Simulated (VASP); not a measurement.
**A slab model of a single sheet of TiBr2**

Aim: model a single sheet of TiBr2 by a slab and find how far its highest filled level lies below the vacuum.

Main program and level: VASP 6.6.1; PBEsol, no spin polarisation; plane waves and PAW (Br, Ti).

Report form: the programs' logs are mostly left out.

### 1. The starting structure

The cell holds 3 atoms: 2 Br and 1 Ti. Its edges and angles: a = 3.629 Å, b = 3.629 Å, c = 18.246 Å, α = 90.0°, β = 90.0°, γ = 120.0°. It derives from TiBr2. 1 sheet cut from a layered arrangement of the crystal. Vacuum lies along c.

### 2. Relaxing the slab

All atoms relax at the fixed cell.

Input file INCAR:

```
SYSTEM = TiBr2
PREC = Normal
ENCUT = 300
EDIFF = 1E-05
NELM = 120
ISMEAR = 0
SIGMA = 0.05
LREAL = .FALSE.
ALGO = Fast
GGA = PS
NBANDS = 15
LASPH = .TRUE.
LORBIT = 11
LWAVE = .FALSE.
LCHARG = .FALSE.
KPAR = 2
IBRION = 2
NSW = 40
ISIF = 2
EDIFFG = -0.03
POTIM = 0.4
MAXMIX = 40
IDIPOL = 3
LDIPOL = .TRUE.
DIPOL = 0.5 0.5 0.5
```

Input file POSCAR:

```
TiBr2
1.0
    3.6290000000      0.0000000000      0.0000000000
   -1.8145000000      3.1428061900      0.0000000000
    0.0000000000      0.0000000000     18.2460000000
Br Ti
2 1
Direct
    0.3333333330      0.6666666670      0.5889510030
    0.6666666670      0.3333333330      0.4110489970
    0.0000000000      0.0000000000      0.5000000000
```

Input file KPOINTS:

```
Automatic mesh
0
Gamma
9 9 1
0 0 0
```

Potentials, in the order of the species: Br and Ti (PBE family, release 64).

Command:

```
mpirun -np 2 vasp_std
```

The job ended after 20 s (2 MPI ranks of AMD EPYC 7R43, shared host; peak memory 0.28 GiB).

This run has no spin polarisation, although Ti can carry a moment. The PAW data sets were made with PBE, which is usual practice but a small mismatch for other functionals. The data set Ti keeps the semicore shell frozen, which is cheaper and a little less accurate. The run keeps the 12 symmetry operations of its start, so it cannot find a distortion of lower symmetry.

Relaxation path:

| step | energy less that of the first step (eV) | largest force (eV/Å) |
| --- | --- | --- |
| 1 | 0.0000 | 0.3294 |
| 2 | -0.0074 | 0.2398 |
| 3 | -0.0142 | 0.1183 |
| 4 | -0.0138 | 0.1437 |
| 5 | -0.0164 | 0.0103 |

The atoms that moved most (Å):

| atom | dx | dy | dz | length |
| --- | --- | --- | --- | --- |
| Br1 | 0.000 | 0.000 | -0.048 | 0.048 |
| Br2 | 0.000 | 0.000 | 0.048 | 0.048 |

The relaxed structure:

```
Br Ti
1.0
     3.62900    0.00000    0.00000
    -1.81450    3.14281    0.00000
     0.00000    0.00000   18.24600
Br Ti
2 1
Direct
  0.33333 0.66667 0.58633
  0.66667 0.33333 0.41367
  0.00000 0.00000 0.50000
```

Numbers from this step:

| Quantity | Value |
| --- | --- |
| electronic cycles | 49 |
| electrons | 18 |
| free energy (TOTEN) | -15.11 eV |
| energy at zero smearing | -15.10 eV |
| Fermi energy | -1.060 eV |
| metallic | yes |
| dipole moment | 0, 0, 0 e·Å |

The run ended after 5 ionic steps, 0.016 eV below its first step, once the forces on the free atoms met EDIFFG = -0.03.

### 3. Vacuum level and density of states

A static run writes the electrostatic potential without exchange and correlation (LVHAR), which is flat in the vacuum and gives the level to count from. The dipole correction cancels the field that unlike faces would set up across the vacuum.

Input file INCAR:

```
SYSTEM = TiBr2
PREC = Normal
ENCUT = 300
EDIFF = 1E-06
NELM = 120
ISMEAR = 0
SIGMA = 0.05
LREAL = .FALSE.
ALGO = Fast
GGA = PS
NBANDS = 22
LASPH = .TRUE.
LORBIT = 11
LWAVE = .TRUE.
LCHARG = .TRUE.
IDIPOL = 3
LDIPOL = .TRUE.
DIPOL = 0.5 0.5 0.5
LVHAR = .TRUE.
LVACPOTAV = .TRUE.
LELF = .TRUE.
NEDOS = 1500
```

Input file POSCAR:

```
TiBr2
1.0
    3.6290000000      0.0000000000      0.0000000000
   -1.8145000000      3.1428061900      0.0000000000
    0.0000000000      0.0000000000     18.2460000000
Br Ti
2 1
Direct
    0.3333333330      0.6666666670      0.5863281032
    0.6666666670      0.3333333330      0.4136718968
    0.0000000000      0.0000000000      0.5000000000
```

KPOINTS is that of step 2.

Input file KPOINTS_OPT:

```
Line mode
14
Line-mode
Reciprocal
  0.00000000   0.00000000   0.00000000 GAMMA
  0.50000000   0.00000000   0.00000000 M

  0.50000000   0.00000000   0.00000000 M
  0.33333333   0.33333333   0.00000000 K

  0.33333333   0.33333333   0.00000000 K
  0.00000000   0.00000000   0.00000000 GAMMA
```

Command:

```
mpirun -np 2 vasp_std
```

It took 18 s on 2 MPI ranks; peak memory 0.24 GiB.

The DOS at the Fermi level is high for the number of transition-metal atoms. It is one value on this mesh and may be a narrow spike; if it stands, a magnetic instability is possible, which a run without spin can't show.

This step gave:

- electronic cycles: 21
- Fermi energy: -1.059 eV
- DOS at the Fermi level: 3.891 states/eV/cell
- vacuum levels: 2.665, 2.665 eV
- work functions of the upper and lower face: 3.724, 3.724 eV

Electronic bands along the path, in eV, zero at the Fermi level; # counts the bands kept:

| point | #4 | #5 | #6 | #7 | #8 | #9 | #10 | #11 |
| --- | --- | --- | --- | --- | --- | --- | --- | --- |
| Γ | -4.42 | -3.22 | -3.22 | -0.11 | -0.11 | -0.03 | 1.47 | 1.47 |
| 0.46 of the way | -4.51 | -4.17 | -3.79 | -0.47 | 0.40 | 0.46 | 1.20 | 1.50 |
| M | -4.83 | -4.68 | -4.23 | -0.90 | 0.80 | 1.03 | 1.72 | 2.11 |
| 0.54 of the way | -5.03 | -4.89 | -4.87 | -0.28 | 0.70 | 0.84 | 1.49 | 1.99 |
| K | -5.31 | -4.92 | -4.92 | 0.47 | 0.48 | 0.48 | 1.67 | 1.67 |
| 0.54 of the way | -4.63 | -4.30 | -4.07 | -0.08 | -0.05 | 0.73 | 1.26 | 1.44 |
| Γ | -4.42 | -3.22 | -3.22 | -0.11 | -0.11 | -0.03 | 1.47 | 1.47 |

Of the projections kept (Br, Ti), the largest for each band there; the rest of the weight can lie on other orbitals:

| point | #4 | #5 | #6 | #7 | #8 | #9 | #10 | #11 |
| --- | --- | --- | --- | --- | --- | --- | --- | --- |
| Γ | Br 0.96 | Br 0.96 | Br 0.96 | Ti 0.97 | Ti 0.97 | Ti 0.92 | Ti 0.76 | Ti 0.76 |
| M | Br 0.89 | Br 0.72 | Br 0.90 | Ti 0.90 | Ti 1.00 | Ti 0.97 | Ti 0.82 | Ti 0.87 |
| K | Br 0.85 | Br 0.79 | Br 0.79 | Ti 0.97 | Ti 0.91 | Ti 0.91 | Ti 0.88 | Ti 0.88 |
| Γ | Br 0.96 | Br 0.96 | Br 0.96 | Ti 0.97 | Ti 0.97 | Ti 0.92 | Ti 0.76 | Ti 0.76 |

The density of states has structure finer than the step of the table below, so its rows give means over 1 eV, whole bins alone (the curve runs from -12.0 to 7.90 eV). Peaks (eV: height): total -6.2: 8.73, 5.5: 8.83, 7.4: 8.51, 7.7: 12.2; Br s 4.0: 0.150, 4.2: 0.23, 4.5: 0.163, 4.9: 0.180; Br p -6.2: 4.06, -5.1: 3.72, -4.5: 4.84, -4.2: 3.87; Br d 6.5: 0.658, 7.0: 0.893, 7.4: 0.960, 7.7: 1.02; Ti s 4.5: 0.911, 4.8: 0.609, 5.0: 0.578, 5.5: 0.584.

Means over bins of 0.076 eV. Table of density of states by energy, zero at the Fermi level; means over each step; values in states/eV/cell:

| energy (eV) | total | Br s | Br p | Br d | Ti s | Ti p | Ti d |
| --- | --- | --- | --- | --- | --- | --- | --- |
| -8 | 0 | 0 | 0 | 0 | 0 | 0 | 0 |
| -7 | 1.09 | 0.00974 | 0.475 | 0.00295 | 0.124 | 0.00650 | 0.0526 |
| -6 | 2.77 | 0.0272 | 1.30 | 0.00741 | 0.119 | 0.136 | 0.140 |
| -5 | 5.42 | 0.0177 | 2.93 | 0.0143 | 0.0311 | 0.162 | 0.600 |
| -4 | 2.50 | 0.00582 | 1.50 | 0.00592 | 0.00558 | 0.0996 | 0.148 |
| -3 | 0.190 | 0 | 0.130 | 3.0e-4 | 0 | 0.00556 | 0.00350 |
| -2 | 0 | 0 | 0 | 0 | 0 | 0 | 0 |
| -1 | 0.679 | 8.8e-4 | 0.0359 | 0.0185 | 0.00275 | 7.0e-4 | 0.483 |
| 0 | 2.86 | 0.00161 | 0.153 | 0.0492 | 0.00514 | 0.00194 | 2.25 |
| 1 | 4.23 | 0.0232 | 0.233 | 0.0614 | 0.0130 | 0.00406 | 3.49 |
| 2 | 2.23 | 0.0360 | 0.220 | 0.0370 | 0.00433 | 0.00351 | 1.69 |
| 3 | 0.320 | 0.0272 | 0.0171 | 6.9e-4 | 0.0248 | 0.00755 | 0.00734 |
| 4 | 2.79 | 0.0981 | 0.141 | 0.144 | 0.211 | 0.216 | 0.0703 |
| 5 | 3.39 | 0.0738 | 0.225 | 0.201 | 0.294 | 0.262 | 0.0972 |
| 6 | 2.72 | 0.0193 | 0.0916 | 0.183 | 0.0620 | 0.273 | 0.0799 |
| 7 | 5.14 | 0.0158 | 0.254 | 0.498 | 0.0960 | 0.693 | 0.316 |

Zero at the Fermi level. The planar average of the electrostatic potential by height:

| height (Å) | planar average of the electrostatic potential (eV) |
| --- | --- |
| 0.0 | 3.73 |
| 0.5 | 3.73 |
| 1.0 | 3.73 |
| 1.5 | 3.73 |
| 2.0 | 3.73 |
| 2.5 | 3.72 |
| 3.0 | 3.72 |
| 3.5 | 3.72 |
| 4.0 | 3.72 |
| 4.5 | 3.72 |
| 5.0 | 3.71 |
| 5.5 | 3.66 |
| 6.0 | 3.38 |
| 6.5 | 2.06 |
| 7.0 | -4.75 |
| 7.5 | -9.64 |
| 8.0 | -8.28 |
| 8.5 | -3.50 |
| 9.0 | -3.81 |
| 9.5 | -3.56 |
| 10.0 | -5.36 |
| 10.5 | -9.74 |
| 11.0 | -8.21 |
| 11.5 | -0.179 |
| 12.0 | 2.97 |
| 12.5 | 3.57 |
| 13.0 | 3.69 |
| 13.5 | 3.72 |
| 14.0 | 3.72 |
| 14.5 | 3.72 |
| 15.0 | 3.72 |
| 15.5 | 3.72 |
| 16.0 | 3.73 |
| 16.5 | 3.73 |
| 17.0 | 3.73 |
| 17.5 | 3.73 |
| 18.0 | 3.73 |

Density of states in the PAW spheres, an atom over height of the layer and energy from the Fermi level.

Ten even steps from '0' (0.00 states/eV) to '9' (2.89 states/eV), each cell a mean:
```
090
090
050
020
000
000
000
000
000
000
000
101
414
636
424
212
101
323
111
000
000
000
```
Columns: height of the layer (Å) from 7.5 to 10.7; rows upwards: energy from the Fermi level (eV) from -7.9 to 0.5.

ELF in the ca plane at fractional y = 0.000, with atoms of Ti within 0.2 Å of it. It is the smooth field of the valence electrons, not physical close to the nuclei.

Values, 5 rows by 16 columns, each cell a mean:
```
0.00 0.00 0.00 0.00 0.00 0.03 0.17 0.08 0.05 0.19 0.05 0.00 0.01 0.00 0.00 0.00
0.00 0.00 0.00 0.00 0.03 0.25 0.64 0.35 0.25 0.65 0.34 0.03 0.00 0.00 0.00 0.00
0.00 0.00 0.00 0.06 0.03 0.38 0.77 0.49 0.38 0.78 0.50 0.05 0.06 0.00 0.00 0.00
0.00 0.00 0.00 0.01 0.01 0.15 0.50 0.25 0.17 0.51 0.23 0.03 0.00 0.00 0.00 0.00
0.00 0.00 0.00 0.00 0.00 0.01 0.11 0.06 0.04 0.12 0.02 0.00 0.00 0.00 0.00 0.00
```
Columns run along c (18.2 Å), rows up along a (3.6 Å). Atoms in or near the plane, at fractional coordinates: Ti at (0.50, 0.00).

Electrostatic potential energy in the ca plane at fractional y = 0.000, with atoms of Ti within 0.2 Å of it. With pseudopotentials it is smooth inside the atoms' cores, unlike the true potential.

Values in units of 1e0 eV, 5 rows by 16 columns, each cell a mean:
```
 2.7  2.7  2.7  2.7  2.7  2.5  0.6 -8.4 -9.4 -0.4  2.3  2.6  2.7  2.7  2.7  2.7
 2.7  2.7  2.7  2.7  2.6  2.0 -1.5 -3.8 -4.3 -2.0  1.6  2.6  2.7  2.7  2.7  2.7
 2.7  2.7  2.7  2.7  2.6  1.7 -3.7 -1.7 -1.2 -4.1  1.1  2.6  2.7  2.7  2.7  2.7
 2.7  2.7  2.7  2.7  2.6  2.2 -0.6 -5.3 -6.2 -1.2  1.9  2.6  2.7  2.7  2.7  2.7
 2.7  2.7  2.7  2.7  2.7  2.5  0.7 -8.8 -9.7 -0.6  2.4  2.6  2.7  2.7  2.7  2.7
```
Columns run along c (18.2 Å; values clipped at the 3rd and 97th percentile), rows up along a (3.6 Å). Atoms in or near the plane, at fractional coordinates: Ti at (0.50, 0.00).

Valence density in the ca plane at fractional y = 0.000, with atoms of Ti within 0.2 Å of it. It is the smooth field of the valence electrons, not physical close to the nuclei.

Values in units of 1e-1 e/Å³, 5 rows by 16 columns, each cell a mean:
```
0.0 0.0 0.0 0.0 0.0 0.1 0.9 3.7 4.8 1.1 0.2 0.0 0.0 0.0 0.0 0.0
0.0 0.0 0.0 0.0 0.0 0.4 2.4 2.0 1.8 2.6 0.6 0.0 0.0 0.0 0.0 0.0
0.0 0.0 0.0 0.0 0.0 0.5 3.6 2.3 1.8 3.9 0.9 0.0 0.0 0.0 0.0 0.0
0.0 0.0 0.0 0.0 0.0 0.3 1.8 2.1 2.1 2.1 0.4 0.0 0.0 0.0 0.0 0.0
0.0 0.0 0.0 0.0 0.0 0.1 0.7 4.7 6.2 0.9 0.2 0.0 0.0 0.0 0.0 0.0
```
Columns run along c (18.2 Å), rows up along a (3.6 Å). Atoms in or near the plane, at fractional coordinates: Ti at (0.50, 0.00).

The map of layer states is cut here 0.5 eV above the Fermi level, so it leaves out the states above that.

The vacuum level lies 3.72 eV above the Fermi level at the upper face; both faces agree, as the slab has next to no dipole.

The program found no field-free point at its default tolerance, but its printed level agrees with the flat part of the planar average.

On this mesh the fine structure of the density of states is sampling noise, and high empty states may be cut by the number of bands.

### 4. Tunnelling image, filled states within 1 eV

A partial density over this window, at constant height above the top atom, is the Tersoff-Hamann picture of a tunnelling image.

Input file INCAR:

```
SYSTEM = TiBr2
PREC = Normal
ENCUT = 300
EDIFF = 1E-05
NELM = 120
ISMEAR = 0
SIGMA = 0.05
LREAL = .FALSE.
ALGO = Fast
GGA = PS
NBANDS = 22
LASPH = .TRUE.
LWAVE = .FALSE.
LCHARG = .FALSE.
ISTART = 1
LPARD = .TRUE.
NBMOD = -3
EINT = -1 0
LSEPB = .FALSE.
LSEPK = .FALSE.
```

POSCAR is that of step 3.

KPOINTS is that of step 3.

The run starts from files that an earlier step left in the folder.

Command:

```
mpirun -np 2 vasp_std
```

Run time: 1.2 s. Hardware: 2 MPI ranks.

Local density of states in the window along a and b. Constant height, 2.5 Å above the top atom.

Ten even steps from '_' (0.57 × 1e-4 e/Å³) to '@' (2.54 × 1e-4 e/Å³), each cell a mean:
```
__________....::::----======++++++======----::::......__________
________....::::--====++++++****++++++====----::......__________
____....::::--====++******######****++++==----::::....__________
__....::::--==++++**####%%%%%%####****++====--::......__________
....::----==++**####%%%%@@@@%%%%####**++==----::......________..
::::--====++**##%%%%@@@@@@@@@@%%####**++==--::::......______....
::--====++**##%%@@@@@@@@@@@@@@%%##**++====--::::..............::
----==++**##%%%%@@@@@@@@@@@@%%####**++==--::::..............::::
--==++****##%%@@@@@@@@@@@@%%####**++==----::::............::::--
====++**####%%%%%%%%%%%%%%##****++==----::::..............::::--
====++****####%%%%%%######**++++==----::::..............::::----
====++++****************++++==----::::::................::::----
--====++++++++++++++++======----::::::..................::::----
----================--------::::::......................::::::--
::------------------::::::::::............................::::::
::::::::::::::::::::::........................................::
................................................................
................................................................
____________________............::::::::::..............________
__________________........::::::::::::::::::::........__________
________________......::::::------------::::::::......__________
______________....::::::--------====--------::::......__________
```
Columns: along a (fractional) from 0 to 0.969; rows upwards: along b (fractional) from 0 to 0.969.

Partial charge density in the ca plane at fractional y = 0.000, with atoms of Ti within 0.2 Å of it. It is the smooth field of the valence electrons, not physical close to the nuclei.

Values in Å⁻³, 5 rows by 16 columns, each cell a mean:
```
0.00 0.00 0.00 0.00 0.00 0.00 0.02 0.24 0.32 0.03 0.00 0.00 0.00 0.00 0.00 0.00
0.00 0.00 0.00 0.00 0.00 0.00 0.01 0.03 0.04 0.01 0.00 0.00 0.00 0.00 0.00 0.00
0.00 0.00 0.00 0.00 0.00 0.00 0.00 0.02 0.02 0.01 0.00 0.00 0.00 0.00 0.00 0.00
0.00 0.00 0.00 0.00 0.00 0.00 0.01 0.06 0.08 0.01 0.00 0.00 0.00 0.00 0.00 0.00
0.00 0.00 0.00 0.00 0.00 0.00 0.02 0.32 0.44 0.03 0.00 0.00 0.00 0.00 0.00 0.00
```
Columns run along c (18.2 Å), rows up along a (3.6 Å). Atoms in or near the plane, at fractional coordinates: Ti at (0.50, 0.00).

Shared out to the nearest atoms, the partial charge density (by size) has 80 % on Ti; its largest share on one atom is 80 % (Ti3), and it takes 2 of the 3 atoms to pass 80 %.

Between its 5th and 95th percentile the partial density varies by a factor of 3.5, which sets the contrast of the image.

### 5. Tunnelling image, empty states within 1 eV

INCAR, as its differences from that of step 4:

```diff
@@ -17,3 +17,3 @@
 NBMOD = -3
-EINT = -1 0
+EINT = 0 1
 LSEPB = .FALSE.
```

POSCAR is that of step 4.

KPOINTS is that of step 4.

The WAVECAR or CHGCAR of an earlier step is read.

Command:

```
mpirun -np 2 vasp_std
```

Wall time 1.2 s (2 MPI ranks); 1.5 s of CPU time.

Local density of states in the window along a and b. Constant height, 2.5 Å above the top atom.

Values in units of 1e-4 e/Å³, 12 rows by 16 columns, each cell a mean:
```
1.9 2.0 2.2 2.5 2.9 3.2 3.4 3.5 3.5 3.3 3.0 2.7 2.4 2.1 2.0 1.9
2.1 2.3 2.7 3.1 3.5 3.8 4.0 4.0 3.9 3.6 3.2 2.8 2.4 2.1 2.0 2.0
2.4 2.8 3.2 3.7 4.1 4.4 4.5 4.4 4.1 3.7 3.2 2.7 2.4 2.1 2.1 2.1
2.8 3.2 3.7 4.2 4.6 4.8 4.7 4.5 4.0 3.5 3.0 2.6 2.3 2.2 2.2 2.4
3.1 3.5 4.0 4.4 4.7 4.7 4.5 4.1 3.7 3.2 2.7 2.4 2.2 2.2 2.3 2.6
3.2 3.6 4.0 4.3 4.4 4.3 4.0 3.6 3.2 2.8 2.4 2.2 2.1 2.2 2.5 2.8
3.1 3.5 3.7 3.8 3.8 3.6 3.3 3.0 2.7 2.4 2.2 2.1 2.1 2.3 2.5 2.8
2.9 3.1 3.2 3.2 3.1 3.0 2.7 2.5 2.3 2.1 2.0 2.0 2.1 2.2 2.5 2.7
2.6 2.6 2.7 2.6 2.6 2.5 2.3 2.2 2.1 2.1 2.0 2.1 2.1 2.2 2.3 2.4
2.2 2.2 2.2 2.2 2.2 2.2 2.2 2.2 2.2 2.2 2.2 2.2 2.2 2.2 2.2 2.2
2.0 2.0 2.0 2.0 2.1 2.2 2.4 2.4 2.5 2.5 2.5 2.4 2.3 2.1 2.0 2.0
1.9 1.9 2.0 2.1 2.4 2.6 2.8 2.9 2.9 2.9 2.7 2.6 2.3 2.1 2.0 1.9
```
Columns: along a (fractional) from 0 to 0.969; rows upwards: along b (fractional) from 0 to 0.969.

Partial charge density in the ca plane at fractional y = 0.000, with atoms of Ti within 0.2 Å of it. It is the smooth field of the valence electrons, not physical close to the nuclei.

Ten steps, logarithmic in the rise over the least value, from '0' (0.0 Å⁻³) to '9' (2.0 Å⁻³), each cell a mean:
```
00000000000000000014799852100000000000000000
00000000000000000012367521000000000000000000
00000000000000000001234210000000000000000000
00000000000000000000011100000000000000000000
00000000000000000000122100000000000000000000
00000000000000000001255311000000000000000000
00000000000000000013578642000000000000000000
00000000000000000024799863100000000000000000
```
Columns run along c (18.2 Å), rows up along a (3.6 Å). Atoms in or near the plane, at fractional coordinates: Ti at (0.50, 0.00).

Shared out to the nearest atoms, the partial charge density has 89 % on Ti; its largest share on one atom is 89 % (Ti3), so it takes 1 of the 3 atoms to pass 80 %.

Between its 5th and 95th percentile the partial density varies by a factor of 2.2, which sets the contrast of the image.

### 6. Putting the energies together

This step: slab, PBEsol; plane waves and PAW (VASP 6.6.1).

No new run; the numbers come from the runs before.

### 7. Results

- work function of the clean slab: 3.72 eV

The work function is 3.72 eV at both faces. The atom that ends on top (Br) moved inwards by 0.05 Å, counted from the mean of all atoms. The cell in the plane was kept as given and was not relaxed here.

[Lines on the potential files, build, host, timing and source positions are cut from VASP's logs without a mark.]

[Logs are printed without paths, hosts, clocks, repeated set-up lines and the standing remarks that a program may print on its own settings, such as how far it seeks lower states.]

[Hosts, paths, dates, database ids (printed as entryN), source tags and the programs' standing remarks are cut or masked in the printed files.]

[Runs that stopped without an error message from VASP are left out.]

[In band tables of VASP the shares of atoms and orbitals are scaled to a sum of 1 inside the atoms' spheres.]
